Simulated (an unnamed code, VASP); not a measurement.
# SrMoO4: VASP beside the unnamed code

One calculation is typed for both programs; each brings its own data sets. How far apart do they land? The two relaxations start from unlike cells of this crystal (the structure described is the unnamed code's start), so only their ends are compared.

Calculated with the unnamed code; plane waves, with VASP 6.6.1 beside it; RPBE.

**1. Starting point**

Symmetry: I4_1/a, No. 88, tetragonal system. The conventional cell has a = 5.403 Å, b = 5.403 Å, c = 12.041 Å, α = 90.00°, β = 90.00°, γ = 90.00°. Sr has 8 O at 2.62 to 2.63 Å nearest. Mo has 4 O at 1.73 Å nearest. Nearest to O lie 1 Mo at 1.73 Å and 2 Sr at 2.62 to 2.63 Å. Farther neighbours and most contacts between anions are not listed.

**2. VASP: relaxation of cell and atoms, RPBE**

The relaxed volume is the usual yardstick between codes: in a stiff, nearly cubic crystal its relative difference is about their pressure difference at one cell divided by the bulk modulus.

Lines of VASP's logs that name or quote its potential files are left out.

INCAR reads:

```
SYSTEM = SrMoO4
PREC = Accurate
ENCUT = 600
EDIFF = 1E-07
NELM = 120
ISMEAR = 0
SIGMA = 0.02
LREAL = .FALSE.
ALGO = Normal
GGA = RP
NBANDS = 60
LASPH = .TRUE.
LORBIT = 11
LWAVE = .FALSE.
LCHARG = .FALSE.
ISIF = 3
IBRION = 2
NSW = 80
EDIFFG = -0.005
GGA_COMPAT = .FALSE.
NELMIN = 4
EFERMI = MIDGAP
KPAR = 2
```

POSCAR reads:

```
SrMoO4
1.0
   -2.7733881461      2.7733881343      6.2408337871
    2.7733881461     -2.7733881343      6.2408337871
    2.7733881343      2.7733881461     -6.2408337871
Sr Mo O
2 2 8
Direct
    0.7500000000      0.2500000000      0.5000000000
    0.0000000000      0.0000000000      0.0000000000
    0.2500000000      0.7500000000      0.5000000000
    0.5000000000      0.5000000000      0.0000000000
    0.0433803511      0.9089084430      0.6099380533
    0.6589084430      0.5489703897      0.3655280919
    0.2989703897      0.4334422978      0.3900619467
    0.1834422978      0.2933803511      0.6344719081
    0.7066196489      0.3410915570      0.8900619467
    0.0910915570      0.7010296103      0.1344719081
    0.4510296103      0.8165577022      0.1099380533
    0.5665577022      0.9566196489      0.8655280919
```

KPOINTS reads:

```
Automatic mesh
0
Gamma
6 6 6
0 0 0
```

Potentials, in the order of the species: Sr_sv, Mo_sv and O (PBE family, release 64).

On the command line:

```bash
$ mpirun -np 2 vasp_std
```

Numbers of over 12 decimals in the logs are rounded to 6 here.

Output:

```text
[banner, memory and clock lines left out]
running    2 mpi-ranks, on    1 nodes
 distrk:  each k-point on    1 cores,    2 groups
 distr:  one band on    1 cores,    1 groups

 POSCAR found type information on POSCAR SrMoO
 POSCAR found :  3 types and      12 ions
|                                                                             |
|               ----> ADVICE to this user running VASP <----                  |
|                                                                             |
|     You enforced a specific xc type in the INCAR file but a different       |
|     [... a line on the potential file left out ...]
|     I HOPE YOU KNOW WHAT YOU ARE DOING!                                     |
|                                                                             |

 LDA part: xc-table for (Slater+PW92), standard interpolation
 POSCAR, INCAR and KPOINTS ok, starting setup
 FFT: planning ... GRIDC
 FFT: planning ... GRID_SOFT
 FFT: planning ... GRID
 WAVECAR not read
 entering main loop
       N       E                     dE             d eps       ncg     rms          rms(c)
DAV:   1     0.905032462577E+03    0.90503E+03   -0.59008E+04  4352   0.174E+03
DAV:   2    -0.544889985134E+02   -0.95952E+03   -0.93024E+03  5316   0.424E+02
DAV:   3    -0.112860949745E+03   -0.58372E+02   -0.58025E+02  6088   0.105E+02
DAV:   4    -0.114370228722E+03   -0.15093E+01   -0.15063E+01  6088   0.142E+01
DAV:   5    -0.114412820783E+03   -0.42592E-01   -0.42578E-01  6176   0.206E+00    0.842E+01
DAV:   6    -0.948919521972E+02    0.19521E+02   -0.13626E+02  4904   0.555E+01    0.218E+01
DAV:   7    -0.928459664552E+02    0.20460E+01   -0.41402E+01  4800   0.329E+01    0.246E+01
DAV:   8    -0.918129393574E+02    0.10330E+01   -0.32517E+00  4884   0.110E+01    0.316E+00
DAV:   9    -0.918582818626E+02   -0.45343E-01   -0.28555E-01  5892   0.230E+00    0.143E+00
DAV:  10    -0.918712511230E+02   -0.12969E-01   -0.49415E-02  5376   0.134E+00    0.436E-01
DAV:  11    -0.918727313281E+02   -0.14802E-02   -0.11228E-02  4968   0.552E-01    0.932E-02
DAV:  12    -0.918735356490E+02   -0.80432E-03   -0.15119E-03  6100   0.164E-01    0.324E-02
DAV:  13    -0.918736626541E+02   -0.12701E-03   -0.16462E-04  5336   0.611E-02    0.220E-02
DAV:  14    -0.918736861500E+02   -0.23496E-04   -0.40553E-05  4920   0.297E-02    0.834E-03
DAV:  15    -0.918736893106E+02   -0.31606E-05   -0.76534E-06  5776   0.113E-02    0.200E-03
DAV:  16    -0.918736896119E+02   -0.30132E-06   -0.14353E-06  4400   0.518E-03    0.791E-04
DAV:  17    -0.918736895906E+02    0.21302E-07   -0.47443E-08  3232   0.103E-03
   1 F= -.91873690E+02 E0= -.91873690E+02  d E =-.918737E+02
[...]
2 F= -.91873713E+02 E0= -.91873713E+02  d E =-.237887E-04
[...]
3 F= -.91873737E+02 E0= -.91873737E+02  d E =-.471934E-04
[...]
4 F= -.91873791E+02 E0= -.91873791E+02  d E =-.545763E-04
 trial-energy change:   -0.000055  1 .order   -0.000057   -0.000084   -0.000031
 step:   1.0687(harm=  1.0687)  dis= 0.00061  next Energy=   -91.873803 (dE=-0.658E-04)
 bond charge predicted
       N       E                     dE             d eps       ncg     rms          rms(c)
DAV:   1    -0.918739329253E+02   -0.14155E-03   -0.85098E-03  4800   0.470E-01    0.937E-02
DAV:   2    -0.918738117618E+02    0.12116E-03   -0.36791E-04  4400   0.110E-01    0.546E-02
DAV:   3    -0.918737966293E+02    0.15133E-04   -0.76173E-05  5516   0.349E-02    0.224E-02
DAV:   4    -0.918737954035E+02    0.12258E-05   -0.11115E-05  5412   0.222E-02    0.297E-02
DAV:   5    -0.918737983464E+02   -0.29429E-05   -0.36759E-06  5792   0.951E-03    0.789E-03
DAV:   6    -0.918737987602E+02   -0.41388E-06   -0.13154E-06  5236   0.429E-03    0.326E-03
DAV:   7    -0.918737990180E+02   -0.25780E-06   -0.17759E-07  3344   0.198E-03    0.804E-04
DAV:   8    -0.918737991523E+02   -0.13423E-06   -0.47455E-08  2516   0.954E-04    0.289E-04
DAV:   9    -0.918737991464E+02    0.58699E-08   -0.76892E-09  2420   0.408E-04
   5 F= -.91873799E+02 E0= -.91873799E+02  d E =-.623624E-04
 curvature:  -0.94 expect dE=-0.399E-05 dE for cont linesearch -0.394E-08
 trial: gam= 0.01105 g(F)=  0.394E-05 g(S)=  0.312E-06 ort = 0.953E-06 (trialstep = 0.756E+00)
 search vector abs. value=  0.430E-05
 reached required accuracy - stopping structural energy minimisation
```

From OUTCAR (step 2):

```text
ion  position               nearest neighbor table
   1  0.750  0.250  0.500-  11 2.68   8 2.68   6 2.68   9 2.68   7 2.71  12 2.71  10 2.71   5 2.71
                             3 3.92   3 3.92   3 3.92   3 3.92   2 4.17   4 4.17   2 4.17   4 4.17
   2  0.000  0.000  0.000-   7 2.68  10 2.68  12 2.68   5 2.68  11 2.71   8 2.71   9 2.71   6 2.71
                             4 3.92   4 3.92   4 3.92   4 3.92   1 4.17   3 4.17   1 4.17   3 4.17
   3  0.250  0.750  0.500-  12 1.79   7 1.79  10 1.79   5 1.79   1 3.92   1 3.92   1 3.92   1 3.92
                             2 4.17   2 4.17   2 4.17   2 4.17
   4  0.500  0.500  0.000-   8 1.79   6 1.79   9 1.79  11 1.79   2 3.92   2 3.92   2 3.92   2 3.92
                             1 4.17   1 4.17   1 4.17   1 4.17
   5  0.043  0.909  0.610-   3 1.79   2 2.68   1 2.71
   6  0.659  0.549  0.366-   4 1.79   1 2.68   2 2.71
   7  0.299  0.433  0.390-   3 1.79   2 2.68   1 2.71
   8  0.183  0.293  0.634-   4 1.79   1 2.68   2 2.71
   9  0.707  0.341  0.890-   4 1.79   1 2.68   2 2.71
  10  0.091  0.701  0.134-   3 1.79   2 2.68   1 2.71
  11  0.451  0.817  0.110-   4 1.79   1 2.68   2 2.71
  12  0.567  0.957  0.866-   3 1.79   2 2.68   1 2.71

  LATTYP: Found a body centered tetragonal cell.
 ALAT       =     5.5467762804
 C/A-ratio  =     2.2502561746

 Subroutine GETGRP returns: Found  8 space group operations
 (whereof  4 operations were pure point group operations)

The static configuration has the point symmetry S_4 .
 The point group associated with its full space group is C_4h.

 Found     36 irreducible k-points:

   k-points           NKPTS =     36   k-points in BZ     NKDIM =     36   number of bands    NBANDS=     60

   dimension x,y,z NGX =    60 NGY =   60 NGZ =   60
   dimension x,y,z NGXF=   120 NGYF=  120 NGZF=  120

   ENCUT  =  600.0 eV  44.10 Ry    6.64 a.u.  14.72 14.72 14.72*2*pi/ulx,y,z

   NELECT =      96.0000    total number of electrons

 k-points in reciprocal lattice and weights: Automatic mesh
   0.00000000  0.00000000  0.00000000       0.005
   0.16666667  0.00000000  0.00000000       0.037
   0.33333333  0.00000000  0.00000000       0.037
   0.50000000  0.00000000  0.00000000       0.019
   0.16666667  0.16666667 -0.00000000       0.037
   0.33333333  0.16666667  0.00000000       0.037
  -0.33333333 -0.16666667  0.50000000       0.037
   0.50000000  0.16666667  0.00000000       0.037
   0.50000000 -0.16666667 -0.33333333       0.037
[...]
-0.33333333 -0.33333333  0.33333333       0.009
   0.50000000  0.50000000  0.50000000       0.005

 average (electrostatic) potential at core
       1 -37.3806       2 -37.3806       3 -80.3531       4 -80.3531       5 -72.3776
       6 -72.3776       7 -72.3776       8 -72.3776       9 -72.3776      10 -72.3776
      11 -72.3776      12 -72.3776

 E-fermi :   3.0083

 k-point     1 :       0.0000    0.0000    0.0000
  band No.  band energies     occupation
    ...
     44       0.4395      2.00000
     45       0.4495      2.00000
     46       0.9341      2.00000
     47       1.1392      2.00000
     48       1.1392      2.00000
     49       4.8775      0.00000
     50       5.2001      0.00000
     51       5.4237      0.00000
     52       5.5340      0.00000
     53       6.7878      0.00000
    ...

 k-point     2 :       0.1667    0.0000    0.0000
  band No.  band energies     occupation
    ...
     44       0.4904      2.00000
     45       0.5207      2.00000
     46       0.9148      2.00000
     47       1.0782      2.00000
     48       1.0967      2.00000
     49       4.9525      0.00000
     50       5.2325      0.00000
     51       5.3999      0.00000
     52       5.5525      0.00000
     53       6.8243      0.00000
    ...

 k-point     3 :       0.3333    0.0000    0.0000
  band No.  band energies     occupation
    ...
     44       0.6349      2.00000
     45       0.6657      2.00000
     46       0.7974      2.00000
     47       0.9604      2.00000
     48       1.0345      2.00000
     49       5.1069      0.00000
     50       5.3298      0.00000
     51       5.3462      0.00000
     52       5.5589      0.00000
     53       6.7902      0.00000
    ...

  Total        0.0061482      0.0061482     -0.0014417     -0.0000000      0.0000000      0.0000000
  in kB        0.0513976      0.0513976     -0.0120526     -0.0000003      0.0000000      0.0000000
  external PRESSURE =       0.0302475 kB  Pullay stress =       0.0000000 kB

  energy-cutoff  :      600.00
  volume of cell :      191.65
      direct lattice vectors                 reciprocal lattice vectors
    -2.771870298  2.771870285  6.236047898    -0.000000000  0.180383621  0.080178986
     2.771870298 -2.771870285  6.236047898     0.180383621  0.000000000  0.080178986
     2.771870285  2.771870298 -6.236047898     0.180383621  0.180383621  0.000000000

 POSITION                                       TOTAL-FORCE (eV/Angst)
 -----------------------------------------------------------------------------------
     -0.00000      2.77187      3.11802        -0.000000      0.000000     -0.000000
     -0.00000      0.00000      0.00000        -0.000000      0.000000     -0.000000
      2.77187      0.00000      3.11802        -0.000000      0.000000     -0.000000
      0.00000      0.00000      6.23605        -0.000000      0.000000     -0.000000
      4.09041     -0.70905      2.13441        -0.001970     -0.002358     -0.000876
      0.70905      1.31854      5.25244         0.002358     -0.001970     -0.000876
      1.45333      0.70905      2.13441         0.001970      0.002358     -0.000876
      2.06282      1.45333     -0.98361        -0.002358      0.001970     -0.000876
      1.45333      3.48092      0.98361         0.001970      0.002358      0.000876
      2.06282     -1.31854      4.10164        -0.002358      0.001970      0.000876
      1.31854     -0.70905      7.21966        -0.001970     -0.002358      0.000876
      3.48092      1.31854      4.10164         0.002358     -0.001970      0.000876
 -----------------------------------------------------------------------------------
    total drift:                               -0.000000     -0.000000      0.000000

  FREE ENERGIE OF THE ION-ELECTRON SYSTEM (eV)
  ---------------------------------------------------
  free  energy   TOTEN  =       -91.8737991464 eV

  energy  without entropy=      -91.8737991464  energy(sigma->0) =      -91.87379915

 reached required accuracy - stopping structural energy minimisation

 total charge
# of ion       s       p       d       tot
------------------------------------------
    1        1.994   5.814   0.140   7.948
    2        1.994   5.814   0.140   7.948
    3        2.447   6.348   3.987  12.782
    4        2.447   6.348   3.987  12.782
    5        1.581   3.446   0.000   5.027
    6        1.581   3.446   0.000   5.027
    7        1.581   3.446   0.000   5.027
    8        1.581   3.446   0.000   5.027
    9        1.581   3.446   0.000   5.027
   10        1.581   3.446   0.000   5.027
   11        1.581   3.446   0.000   5.027
   12        1.581   3.446   0.000   5.027
--------------------------------------------------
tot         21.526  51.893   8.255  81.673

[... 3 further parts left out ...]
```

CONTCAR:

```
SrMoO4
   1.00000000000000
    -2.7718702979618510    2.7718702852845323    6.2360478984610230
     2.7718702979618510   -2.7718702852845323    6.2360478984610230
     2.7718702852845323    2.7718702979618510   -6.2360478984610230
  Sr              Mo              O
     2     2     8
Direct
     0.7500000000000000    0.2500000000000000    0.5000000000000000
     0.0000000000000000    0.0000000000000000    0.0000000000000000
     0.2500000000000000    0.7500000000000000    0.5000000000000000
     0.5000000000000000    0.5000000000000000    0.0000000000000000
     0.0432331453852286    0.9089775431248392    0.6099408158514811
     0.6589775431248392    0.5490367272733582    0.3657443977396106
     0.2990367272733583    0.4332923295337476    0.3900591841485189
     0.1832923295337476    0.2932331453852287    0.6342556022603892
     0.7067668546147713    0.3410224568751607    0.8900591841485189
     0.0910224568751607    0.7009632727266418    0.1342556022603894
     0.4509632727266417    0.8167076704662524    0.1099408158514811
     0.5667076704662524    0.9567668546147713    0.8657443977396108
```

The run keeps the 8 symmetry operations of its start, so it cannot find a distortion of lower symmetry.

(Part 1 of 2 ends here.)

[Lines on the potential files, build, host, timing and source positions are cut from VASP's logs without a mark.]

[Logs are printed without paths, hosts, clocks, repeated set-up lines and the standing remarks that a program may print on its own settings, such as how far it seeks lower states.]

[Hosts, paths, dates, database ids (printed as entryN), source tags and the programs' standing remarks are cut or masked in the printed files.]

[VASP runs that did not converge can be left out without a line of their own.]
